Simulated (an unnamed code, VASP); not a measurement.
# Cross-check of AlRu between VASP and the unnamed code, part 2 of 2

Wanted: the spread between two codes on one cell, functional and k mesh. The cell is taken from a series of runs on this material, whose earlier steps may have relaxed, scaled, displaced or heated it; both programs get it as it stands.

VASP 6.6.1 and the unnamed code.

So far: The structure; VASP: zone-centre phonons, PBEsol.

## (3) the unnamed code: zone-centre phonons, PBEsol

Level of this step: the unnamed code beside VASP: Kohn-Sham DFT, plane waves, PBEsol (unnamed code).

The unnamed code runs on its PAW soft_1 files.

The same cell, functional, mesh and smearing now go to the unnamed code, which takes its cutoff from its data sets.

input.yaml reads:

```yaml
crystal:
  lattice:
    - [2.9480931411, 0.0, 0.0]
    - [0.0, 2.9480931411, 0.0]
    - [0.0, 0.0, 3.0652866416]
  atoms:
    - { symbol: Al, position: [0.0, 0.0, 0.0] }
    - { symbol: Ru, position: [0.5, 0.5, 0.5] }
kpoints:
  mp_grid: { grid: [16, 16, 16] }
hamiltonian:
  xc: pbesol
  pseudopotentials: { kind: paw, paw: { folder: soft_1 }, xc_functional: pbe }
scf:
  occupations: { method: methfessel_paxton, width: 0.2 }
output:
  eigenvalues: true
phonons:
  method: dfpt
```

The run is started by

```console
dft run input.yaml --threads 4 --pin off --max-ram 10240MiB --backend cpu --events-out ev --progress --plain --runs-dir out
```

Numbers of over 12 decimals in the logs are rounded to 6 here.

Output:

```text
zone centre: on kpoints.mp_grid the ground state, and the responses unless they are solved on pairs of k-points, stand on 729 of the mesh's 4096 k-points, reduced under 8 symmetry operations, with k and −k counted as one. Each operation leaves every solved displacement unchanged or reverses it
Engine: dft, x86_64-unknown-linux-gnu
Pseudopotentials: kind: paw
Pseudopotential: Al, paw, valence charge 3, recommended cutoff 420 eV (normal), soft_1/Al.paw
Pseudopotential: Ru, paw, valence charge 16, recommended cutoff 420 eV (normal), soft_1/Ru.paw
Functional definition: PBEsol
  exchange = pbesol_x
  correlation = pbesol_c
Crystal: 2 atoms, lattice volume = 26.641 Å³
Basis set: ecut = 420 eV, 503 PW (Γ), exchange–correlation on 40×40×48 points (8 copies of the dense FFT grid, shifted against one another)
Bands: 14, of which v1, the nominal top of the filled ones, is band 10 counted from 1 (9 counted from 0)
Symmetry: 16 space group operations
k-points: 729 of 4096 (irreducible under 8 space group operations)
Non-local potential: Al, projectors of the file, l = 0: 2, l = 1: 2, l = 2: 1
Non-local potential: Ru, projectors of the file, l = 0: 3, l = 1: 2, l = 2: 2, l = 3: 1
PAW form: soft (Blöchl's): semilocal exchange-correlation on the pseudo side does not see the compensation charge
PAW frozen core: Al, regenerated for the run's functional, and the local potential with it (the file was generated under x = pbe(κ = 0.804, μ = 0.219515), c = pbe(β = 0.066725))
PAW frozen core: Ru, regenerated for the run's functional, and the local potential with it (the file was generated under x = pbe(κ = 0.804, μ = 0.219515), c = pbe(β = 0.066725))
PAW one-centre angular grid: Al, 110 points (default); XC on 64 Gauss nodes
PAW one-centre angular grid: Ru, 590 points (default); XC on 64 Gauss nodes
Initial density: superposition of atomic densities (chi_scale 0.1, normalization cell, long waves kept (reshape's long-wave potential 0.00 eV rms))
Initial wavefunctions: pseudopotential atomic-orbital guess
Functional: x = pbesol(κ = 0.804, μ = 0.123457), c = pbesol(β = 0.046)
SCF iter   1: F=—  HF=-6343.363873 eV  |F-HF|=—  |Δ(HF+E_count)|=         —  Δρ=1.16e-1  dr2=4.29e0  ethr=3.10e-3  ⟨swp⟩=4.8  Hψ=48380  notcnv=0
preconditioner: auto → none  [metal: Δε(μ)=0.007 eV  Ē_g=8.802 eV  σ=0.200 eV  W_gap=0.03  n_scr=6 (ndim 8)  ℏωp=23.9 eV  f_vac=0.000  D(μ)=1.44/eV (n_scr^D=18)  sad-step TF]
SCF iter   2: F=—  HF=-6342.702197 eV  |F-HF|=—  |Δ(HF+E_count)|=   6.62e-1  S|Δr|=    0.00e0  Δρ=6.91e-2  dr2=1.59e0  ethr=3.10e-3  ⟨swp⟩=2.9  Hψ=23579  notcnv=0  defer=54
SCF iter   3: F=—  HF=-6342.334038 eV  |F-HF|=—  |Δ(HF+E_count)|=   3.68e-1  S|Δr|=    0.00e0  Δρ=3.85e-3  dr2=3.86e-3  ethr=3.10e-3  ⟨swp⟩=2.2  Hψ=17215  notcnv=0  defer=54
SCF iter   4: F=—  HF=-6342.333478 eV  |F-HF|=—  |Δ(HF+E_count)|=   5.60e-4  S|Δr|=    0.00e0  Δρ=4.87e-4  dr2=1.49e-5  ethr=2.03e-5  ⟨swp⟩=1.6  Hψ=16991  notcnv=0  defer=54
SCF iter   5: F=—  HF=-6342.333490 eV  |F-HF|=—  |Δ(HF+E_count)|=   1.19e-5  S|Δr|=    0.00e0  Δρ=1.69e-4  dr2=6.21e-6  ethr=7.87e-8  ⟨swp⟩=2.0  Hψ=17050  notcnv=0  defer=54
SCF iter   6: F=—  HF=-6342.333488 eV  |F-HF|=—  |Δ(HF+E_count)|=   2.41e-6  S|Δr|=    0.00e0  Δρ=3.71e-5  dr2=2.16e-7  ethr=3.27e-8  ⟨swp⟩=2.7  Hψ=16686  notcnv=0  defer=54
SCF iter   7: F=—  HF=-6342.333487 eV  |F-HF|=—  |Δ(HF+E_count)|=   1.02e-6  S|Δr|=    0.00e0  Δρ=7.00e-6  dr2=9.18e-9  ethr=1.14e-9  ⟨swp⟩=3.0  Hψ=17817  notcnv=0  defer=54
SCF iter   8: F=—  HF=-6342.333487 eV  |F-HF|=—  |Δ(HF+E_count)|=   2.87e-9  S|Δr|=    0.00e0  Δρ=4.91e-7  dr2=1.96e-11  ethr=4.83e-11  ⟨swp⟩=2.4  Hψ=14693  notcnv=0  defer=54
SCF iter   9: F=-6342.333487 eV  HF=-6342.333487 eV  |F-HF|=0.00e0  |Δ(HF+E_count)|=  1.73e-11  S|Δr|=    0.00e0  Δρ=6.11e-8  dr2=3.96e-13  ethr=1.00e-12  ⟨swp⟩=5.4  Hψ=38277  notcnv=0
the search or the solves at the SCF's close seem to have found levels that the self-consistency loop had missed (the run counts 1). By its estimate they hold under 1e-12 electrons; where the run keeps them, the occupations were computed again with them
SCF 1 converged in 9 iterations: F = -6342.333487 eV  dr2 = 3.96e-13
  greatest PAW one-centre occupation: 1.000 electrons in one spin orbital (limit 2), on the Ru atom at site 1 (counted from 0), in its partial waves of l = 0
DFPT response loops at Γ: preconditioner auto → Kerker (q_TF=auto, 2.579 Å⁻¹) (partly filled bands, converged f_vac=0.000); β = 1.00, the filter's whole step (`scf.mixing.beta` (0.50) is not read by the response loops under this deck's `scf.mixing.preconditioner`; to damp them name `kerker` or `kerker_dos`, under which they read `scf.mixing.beta`, and type it under 1.00, their step now; both keys bind the ground state too); Broyden in place of MSR1
SCF converged after 9 iterations
Stability not checked: this state was not tested for a lower state beside it, because cold or Methfessel-Paxton smearing, or corrected tetrahedra, fill the levels in a way that the test cannot read (fill_not_monotonic; see scf.lower_state_search)
Free energy (F): -6342.333487 eV
Harris-Foulkes:  -6342.333487 eV  (|F-HF|=0.00e0)
Internal energy: -6342.332003 eV  (E = F + TS)
E sigma→0 (E₀):  -6342.333116 eV
Entropy (-TS):   -0.001483 eV (-0.742 meV/atom)
Fermi energy:    15.998783 eV
--- Per-component energies (eV) ---
  E_band       = -122.163544
  E_kinetic    = 488.150891
  E_local      = -1809.009163  (includes V_loc(G=0)·N_el)
  E_nonlocal   = 427.438147
  E_hartree    = 655.164485
  E_xc         = -208.260436
  E_vxc        = -246.146613  (∫ρ·V_xc dr)
  E_paw        = -3898.574909  (= ΣΔE_a)
  E_vpaw       = -292.926438  (= ΣTr[D̂ρ^β])
  E_aug_tail   = 0.000646  (compensation charges beyond the density's cutoff)
  E_ewald      = -1997.514101
  E_core_change = 0.272436  (= ΣΔE_core)
  E_smearing   = -0.001483  (= −TS)
  E_closure    = -0.000000  (closes the sum)
  Σ components = -6342.333487   (vs F -6342.333487, Δ=0.00e0)
--- Band table (eV; the first three rows and the last of 729) ---
  k-point 0: bands = [... 6 lower, 12.3650, 16.0997, 16.0997, 16.3382, 21.2909, 22.4676, 22.4676, 26.8729]
  k-point 1: bands = [... 6 lower, 12.3884, 16.0195, 16.0195, 16.3458, 20.9743, 22.6082, 22.6082, 26.6979]
  k-point 2: bands = [... 6 lower, 12.4562, 15.8050, 15.8050, 16.3676, 20.2321, 23.0039, 23.0039, 26.2334]
  k-point 728: bands = [... 6 lower, 11.3495, 17.4658, 17.7638, 18.6174, 19.9287, 20.1705, 20.1705, 24.3973]
--- Phonons (Γ-DFPT): 4 representative perturbations + reference, on 729 of 4096 k-points (Σ response iterations 12) ---
  k mesh reduced under 8 symmetry operations, with k and −k counted as one. Each operation leaves every solved displacement unchanged or reverses it
  ASR residual: 5.067e-5 → 0.000e0 eV/Å²; symmetrization residual: 2.178e-6 eV/Å²
  ASR residual per site (eV/Å²): 1.69e-5 5.07e-5
  Γ frequencies (cm⁻¹): 0.00 0.00 0.00 311.05 311.05 319.65
  non-analytic LO–TO correction: not included (Born effective charges unavailable; polar crystals: no LO–TO splitting at Γ)
```

Run time: 18 s. Hardware: 4 threads of Intel Xeon Platinum 8488C (Sapphire Rapids), shared host; peak memory 1 GiB.

## (4) Differences

Known differences besides the potentials themselves: the data sets hold 19 valence electrons in the unnamed code (on its PAW soft_1 files) and 17 in VASP; the cutoff is 420 eV in the unnamed code and 500 eV in VASP; the unnamed code makes its cores anew for this functional, VASP keeps those of its PBE data sets. Total energies have different zeros and are not compared.

The two programs side by side:

```csv
quantity,unnamed code,VASP,difference
optical mode 1 to 2 (cm⁻¹),311.1,312.5,-0.48 %
optical mode 3 (cm⁻¹),319.6,321.3,-0.52 %
```

Modes are paired by rising frequency, not by their patterns, so a pair may set unlike modes beside each other; they are those without the splitting of longitudinal modes.

## (5) Outcome

| Quantity | Value |
| --- | --- |
| r.m.s. difference of the optical zone-centre modes, each program's sorted by frequency (zone-centre phonons, PBEsol) | 1.5 cm⁻¹ |
| difference in optical mode 3 (zone-centre phonons, PBEsol) | -0.5 % |

What this shows: The r.m.s. difference of the optical zone-centre modes, each program's sorted by frequency is 1.5 cm⁻¹ (zone-centre phonons, PBEsol). The data sets hold unlike numbers of valence electrons (19 in the unnamed code and 17 in VASP), so part of the differences may come from the potentials. Among the rows given in per cent, the largest difference of the zone-centre phonons, PBEsol pair is in optical mode 3, -0.5 %. How closely two codes agree says nothing of how well the functional describes the real material.

[Lines on the potential files, build, host, timing and source positions are cut from VASP's logs without a mark.]

[Logs are printed without paths, hosts, clocks, repeated set-up lines and the standing remarks that a program may print on its own settings, such as how far it seeks lower states.]

[Hosts, paths, dates, database ids (printed as entryN), source tags and the programs' standing remarks are cut or masked in the printed files.]

[VASP runs that did not converge can be left out without a line of their own.]
